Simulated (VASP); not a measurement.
# Ac2O3 (P-3m1) in VASP: single point with PBEsol

Aim: the single point of Ac2O3 with PBEsol.

Everything below comes from runs of VASP 6.6.1. Logs are shortened: lines on timing, memory, paths and dates and some standing lists are left out, and cuts for length are marked.

### 1 The cell of the first run

The structure is trigonal, space group P-3m1 (No. 164). Conventional cell: a = 4.098 Å, b = 4.098 Å, c = 6.402 Å, α = 90.00°, β = 90.00°, γ = 120.00°. Within 3.3 Å of Ac (site symmetry 3m) lie 7 O at 2.47 to 2.85 Å. O (site symmetry -3m) has 6 Ac at 2.85 Å and 6 O at 3.29 Å within 3.8 Å. Within 3.3 Å of O (site symmetry 3m) lie 4 Ac at 2.47 to 2.52 Å and 6 O at 2.99 to 3.29 Å.

### 2 Single point, PBEsol

Input file INCAR:

```
SYSTEM = Ac2O3
PREC = Accurate
ENCUT = 520
EDIFF = 1E-6
ISMEAR = 0
SIGMA = 0.01
LREAL = .FALSE.
LASPH = .TRUE.
NELM = 60
ALGO = Normal
ISIF = 2
LWAVE = .FALSE.
LCHARG = .FALSE.
GGA = PS
NBANDS = 28
```

Input file KPOINTS:

```
Automatic mesh
0
G
  6 6 4
  0 0 0
```

Input file POSCAR:

```
Ac2O3
1.0
    4.0977388726      0.0000000000      0.0000000000
   -2.0488694363      3.5487459617      0.0000000000
    0.0000000000      0.0000000000      6.4017133688
Ac O
2 3
Direct
    0.3333333333      0.6666666667      0.2481101516
    0.6666666667      0.3333333333      0.7518898484
    0.0000000000      0.0000000000      0.0000000000
    0.3333333333      0.6666666667      0.6423062838
    0.6666666667      0.3333333333      0.3576937162
```

Potentials or basis: VASP PAW PBE potentials, release 64 (Ac, O).

The run is started by

```sh
$ cat potpaw_PBE.64/Ac/POTCAR potpaw_PBE.64/O/POTCAR > POTCAR
$ mpirun -np 1 vasp_std > vasp.out
```

OUTCAR:

```text
SYSTEM = Ac2O3
   PREC = Accurate
   ENCUT = 520
   EDIFF = 1E-6
   ISMEAR = 0
   LREAL = .FALSE.
   LASPH = .TRUE.
   NELM = 60
   ISIF = 2
   GGA = PS

 ion  position               nearest neighbor table
   1  0.333  0.667  0.248-   5 2.47   5 2.47   5 2.47   4 2.52
   2  0.667  0.333  0.752-   4 2.47   4 2.47   4 2.47   5 2.52
   3  0.000  0.000  0.000-
   4  0.333  0.667  0.642-   2 2.47   2 2.47   2 2.47   1 2.52
   5  0.667  0.333  0.358-   1 2.47   1 2.47   1 2.47   2 2.52

  LATTYP: Found a hexagonal cell.
 ALAT       =     4.0977388726
 C/A-ratio  =     1.5622550797

  Lattice vectors:

 A1 = (   4.0977388726,   0.0000000000,   0.0000000000)
 A2 = (  -2.0488694363,   3.5487459617,   0.0000000000)
 A3 = (   0.0000000000,   0.0000000000,   6.4017133688)

Analysis of symmetry for initial positions (statically):
=====================================================================
 Subroutine PRICEL returns:
 Original cell was already a primitive cell.

 Routine SETGRP: Setting up the symmetry group for a
 hexagonal supercell.

 Subroutine GETGRP returns: Found 12 space group operations
 (whereof 12 operations were pure point group operations)
 out of a pool of 24 trial point group operations.

The static configuration has the point symmetry D_3d.

Analysis of symmetry for dynamics (positions and initial velocities):
=====================================================================
 Subroutine PRICEL returns:
 Original cell was already a primitive cell.

 Routine SETGRP: Setting up the symmetry group for a
 hexagonal supercell.

 Subroutine GETGRP returns: Found 12 space group operations
 (whereof 12 operations were pure point group operations)
 out of a pool of 24 trial point group operations.

The dynamic configuration has the point symmetry D_3d.

 Subroutine INISYM returns: Found 12 space group operations
 (whereof 12 operations are pure point group operations),
 and found     1 'primitive' translations

----------------------------------------------------------------------------------------

                                     Primitive cell

  volume of cell :      93.0927

  direct lattice vectors                    reciprocal lattice vectors
     4.097738873  0.000000000  0.000000000     0.244037024  0.140894842  0.000000000
    -2.048869436  3.548745962  0.000000000     0.000000000  0.281789683  0.000000000
     0.000000000  0.000000000  6.401713369     0.000000000  0.000000000  0.156208181

  length of vectors
     4.097738873  4.097738873  6.401713369     0.281789683  0.281789683  0.156208181

  position of ions in fractional coordinates (direct lattice)
     0.333333333  0.666666667  0.248110152
     0.666666667  0.333333333  0.751889848
     0.000000000  0.000000000  0.000000000
     0.333333333  0.666666667  0.642306284
     0.666666667  0.333333333  0.357693716

  ion indices of the primitive-cell ions
   primitive index   ion index
                 1           1
                 2           2
                 3           3
                 4           4
                 5           5

----------------------------------------------------------------------------------------

 KPOINTS: Automatic mesh

Automatic generation of k-mesh.
 Grid dimensions read from file:
 generate k-points for:    6    6    4

 Generating k-lattice:

  Cartesian coordinates                     Fractional coordinates (reciprocal lattice)
     0.040672837  0.023482474  0.000000000     0.166666667  0.000000000  0.000000000
     0.000000000  0.046964947  0.000000000     0.000000000  0.166666667  0.000000000
     0.000000000  0.000000000  0.039052045     0.000000000  0.000000000  0.250000000

  Length of vectors
     0.046964947  0.046964947  0.039052045

  Shift w.r.t. Gamma in fractional coordinates (k-lattice)
     0.000000000  0.000000000  0.000000000

 Subroutine IBZKPT returns following result:
 ===========================================

 Found     24 irreducible k-points:

 Following reciprocal coordinates:
            Coordinates               Weight
  0.000000  0.000000  0.000000      1.000000
  0.166667  0.000000  0.000000      6.000000
  0.333333  0.000000  0.000000      6.000000
  0.500000  0.000000  0.000000      3.000000
  0.166667  0.166667  0.000000      6.000000
  0.333333  0.166667  0.000000     12.000000
[... 16 lines left out ...]
  0.333333  0.166667  0.500000     12.000000
  0.333333  0.333333  0.500000      2.000000
   k-points           NKPTS =     24   k-points in BZ     NKDIM =     24   number of bands    NBANDS=     28
   number of dos      NEDOS =    301   number of ions     NIONS =      5
   total plane-waves  NPLWV =  43200
   dimension x,y,z NGX =    30 NGY =   30 NGZ =   48
   dimension x,y,z NGXF=    60 NGYF=   60 NGZF=   96
   ions per type =               2   3
   NGX,Y,Z   is equivalent  to a cutoff of  12.17, 12.17, 12.47 a.u.
   NGXF,Y,Z  is equivalent  to a cutoff of  24.34, 24.34, 24.93 a.u.
 SYSTEM =  Ac2O3
   PREC   = accura    normal or accurate (medium, high low for compatibility)
   ISTART =      0    job   : 0-new  1-cont  2-samecut
   ICHARG =      2    charge: 1-file 2-atom 10-const
   ISPIN  =      1    spin polarized calculation?
   LNONCOLLINEAR =      F non collinear calculations
   LSORBIT =      F    spin-orbit coupling
   LASPH  =      T    aspherical Exc in radial PAW
   ENCUT  =  520.0 eV  38.22 Ry    6.18 a.u.   7.62  7.62 11.90*2*pi/ulx,y,z
   NELM   =     60;   NELMIN=  2; NELMDL= -5     # of ELM steps
   EDIFF  = 0.1E-05   stopping-criterion for ELM
   LREAL  =      F    real-space projection
   EDIFFG = 0.1E-04   stopping-criterion for IOM
   NSW    =      0    number of steps for IOM
   IBRION =     -1    ionic relax: 0-MD 1-quasi-New 2-CG
   NFREE  =      0    steps in history (QN), initial steepest desc. (CG)
   ISIF   =      2    stress and relaxation
   ISYM   =      2    0-nonsym 1-usesym 2-fastsym
   POTIM  = 0.5000    time-step for ionic-motion
   TEBEG  =    0.0;   TEEND  =   0.0 temperature during run
   PSTRESS=    0.0 pullay stress
   NELECT =      40.0000    total number of electrons
   NUPDOWN=      -1.0000    fix difference up-down
   EMIN   =  10.00;   EMAX   =-10.00  energy-range for DOS
   EFERMI =   0.00;   METHOD = LEGACY
   ISMEAR =     0;   SIGMA  =   0.01  broadening in eV -4-tet -1-fermi 0-gaus
   EFERMI_NEDOS =   21; number of points for ismear=-14 and -15
   IALGO  =     38    algorithm
   IMIX   =      4    mixing-type and parameters
     AMIX     =   0.40;   BMIX     =  1.00
     AMIX_MAG =   1.60;   BMIX_MAG =  1.00
  volume/ion in A,a.u.               =      18.62       125.64
  Fermi-wavevector in a.u.,A,eV,Ry     =   1.235349  2.334471 20.763678  1.526087
  Thomas-Fermi vector in A             =   2.370002
   LORBIT       =      0    0 simple, 1 ext, 2 COOP (PROOUT), +10 PAW based schemes
   GGA     = PS    functional components
   LHFCALC =     F    Hartree Fock is set to
   AEXX    =    0.0000 exact exchange contribution
   IVDW    =     0    specifies the selected vdW correction
   LEPSILON=     F    determine dielectric tensor
   LRPA    =     F    only Hartree local field effects (RPA)
 non-spin polarized calculation
 Gauss-broadening in eV      SIGMA  =   0.01
  energy-cutoff  :      520.00
  volume of cell :       93.09
 maximum number of plane-waves:      2538
   NGX = 15   NGY = 15   NGZ = 23

 number of electron      40.0000016 magnetization

 Free energy of the ion-electron system (eV)
  ---------------------------------------------------
  ext. energy  EPLUGINS =         0.00000000
  ---------------------------------------------------
  free energy    TOTEN  =       -41.44455713 eV

  energy without entropy =      -41.44455713  energy(sigma->0) =      -41.44455713

 E-fermi :   4.5188     XC(G=0): -10.5795

 val. band max:        4.3723173894   @ k =   0.3333   0.1667   0.5000
 cond. band min:       7.7158801206   @ k =   0.0000   0.0000   0.0000
 fundamental gap:      3.3435627311
 Fermi energy:         4.5188456623

 k-point     1 :       0.0000    0.0000    0.0000
  band No.  band energies     occupation
      1     -27.7410      2.00000
      2     -27.6062      2.00000
      3     -12.1276      2.00000
      4     -11.2336      2.00000
      5     -10.6996      2.00000
      6      -7.4099      2.00000
[... 20 lines left out ...]
     27      12.4420      0.00000
     28      12.4606      0.00000

 k-point     2 :       0.1667    0.0000    0.0000
  band No.  band energies     occupation
      1     -27.7158      2.00000
      2     -27.5968      2.00000
      3     -12.1633      2.00000
      4     -11.5045      2.00000
      5     -10.8030      2.00000
      6      -7.5282      2.00000
[... 20 lines left out ...]
     27      12.3200      0.00000
     28      12.4410      0.00000

 k-point     3 :       0.3333    0.0000    0.0000
  band No.  band energies     occupation
      1     -27.6601      2.00000
      2     -27.5824      2.00000
      3     -12.3017      2.00000
      4     -12.0058      2.00000
      5     -10.7944      2.00000
      6      -7.8471      2.00000
[... 20 lines left out ...]
     27      12.3092      0.00000
     28      12.4625      0.00000

 k-point     4 :       0.5000    0.0000    0.0000
  band No.  band energies     occupation
      1     -27.6255      2.00000
      2     -27.5817      2.00000
      3     -12.3604      2.00000
      4     -12.2725      2.00000
      5     -10.7016      2.00000
      6      -8.1092      2.00000
[... 20 lines left out ...]
     27      12.2524      0.00000
     28      12.5393      0.00000

 k-point     5 :       0.1667    0.1667    0.0000
  band No.  band energies     occupation
      1     -27.6751      2.00000
      2     -27.5851      2.00000
      3     -12.2600      2.00000
      4     -11.8595      2.00000
      5     -10.8581      2.00000
      6      -7.8211      2.00000
[... 20 lines left out ...]
     27      12.1483      0.00000
     28      12.6891      0.00000

 k-point     6 :       0.3333    0.1667    0.0000
  band No.  band energies     occupation
      1     -27.6259      2.00000
      2     -27.5813      2.00000
      3     -12.3588      2.00000
      4     -12.2081      2.00000
      5     -10.8191      2.00000
      6      -8.0241      2.00000
[... 463 lines left out ...]
      5     -10.6270      2.00000
      6      -7.6162      2.00000
[... 20 lines left out ...]
     27      12.0736      0.00000
     28      12.0787      0.00000

 k-point    22 :       0.1667    0.1667    0.5000
  band No.  band energies     occupation
      1     -27.6360      2.00000
      2     -27.6245      2.00000
      3     -12.3051      2.00000
      4     -11.9293      2.00000
      5     -10.6989      2.00000
      6      -7.6555      2.00000
[... 20 lines left out ...]
     27      12.1178      0.00000
     28      12.3296      0.00000

 k-point    23 :       0.3333    0.1667    0.5000
  band No.  band energies     occupation
      1     -27.6066      2.00000
      2     -27.6004      2.00000
      3     -12.4345      2.00000
      4     -12.2421      2.00000
      5     -10.7408      2.00000
      6      -7.8804      2.00000
[... 20 lines left out ...]
     27      12.2074      0.00000
     28      12.5482      0.00000

 k-point    24 :       0.3333    0.3333    0.5000
  band No.  band energies     occupation
      1     -27.5946      2.00000
      2     -27.5946      2.00000
      3     -12.3785      2.00000
      4     -12.3785      2.00000
      5     -10.8673      2.00000
      6      -8.0988      2.00000
[... 20 lines left out ...]
     27      12.5586      0.00000
     28      12.5591      0.00000

------------------------ aborting loop because EDIFF is reached ----------------------------------------

  FORCE on cell =-STRESS in cart. coord.  units (eV):
  Direction    XX          YY          ZZ          XY          YZ          ZX
  --------------------------------------------------------------------------------------
  -------------------------------------------------------------------------------------
  Total       -2.4712891     -2.4712891     -2.4609925      0.0000000      0.0000000      0.0000000
  in kB      -42.5322848    -42.5322848    -42.3550756      0.0000000      0.0000000      0.0000000
  external PRESSURE =     -42.4732151 kB  Pullay stress =       0.0000000 kB

 VOLUME and BASIS-vectors are now :
 -----------------------------------------------------------------------------
  energy-cutoff  :      520.00
  volume of cell :       93.09
      direct lattice vectors                 reciprocal lattice vectors
     4.097738873  0.000000000  0.000000000     0.244037024  0.140894842  0.000000000
    -2.048869436  3.548745962  0.000000000     0.000000000  0.281789683  0.000000000
     0.000000000  0.000000000  6.401713369     0.000000000  0.000000000  0.156208181

 POSITION                                       TOTAL-FORCE (eV/Angst)
 -----------------------------------------------------------------------------------
     -0.00000      2.36583      1.58833         0.000000     -0.000000     -0.002385
      2.04887      1.18292      4.81338        -0.000000      0.000000      0.002385
      0.00000      0.00000      0.00000         0.000000      0.000000      0.000000
     -0.00000      2.36583      4.11186         0.000000      0.000000      0.005438
      2.04887      1.18292      2.28985        -0.000000      0.000000     -0.005438
 -----------------------------------------------------------------------------------
    total drift:                               -0.000000      0.000000     -0.000000

  FREE ENERGIE OF THE ION-ELECTRON SYSTEM (eV)
  ---------------------------------------------------
  free  energy   TOTEN  =       -41.4445571301 eV

  energy  without entropy=      -41.4445571301  energy(sigma->0) =      -41.44455713
```

Run time: 33 s. Hardware: 1 thread of Intel Xeon 6975P-C (Granite Rapids), shared host; peak memory 0.23 GiB.

Results:

```yaml
Free_energy: -41.4446 eV
Pressure: -4.2 GPa
Largest_force: 0.005 eV/Å
Band_gap_on_the_k_mesh: 3.34 eV (least direct gap 3.55 eV)
```

Forces in eV/Å, atoms in the order of the input:
```
Ac   0.000  0.000 -0.002
Ac   0.000  0.000  0.002
O    0.000  0.000  0.000
O    0.000  0.000  0.005
O    0.000  0.000 -0.005
```

Caveat: the PAW data sets were made with another functional, which shifts forces and pressure a little; spin-orbit coupling is left out, which moves the levels of the heavy elements.
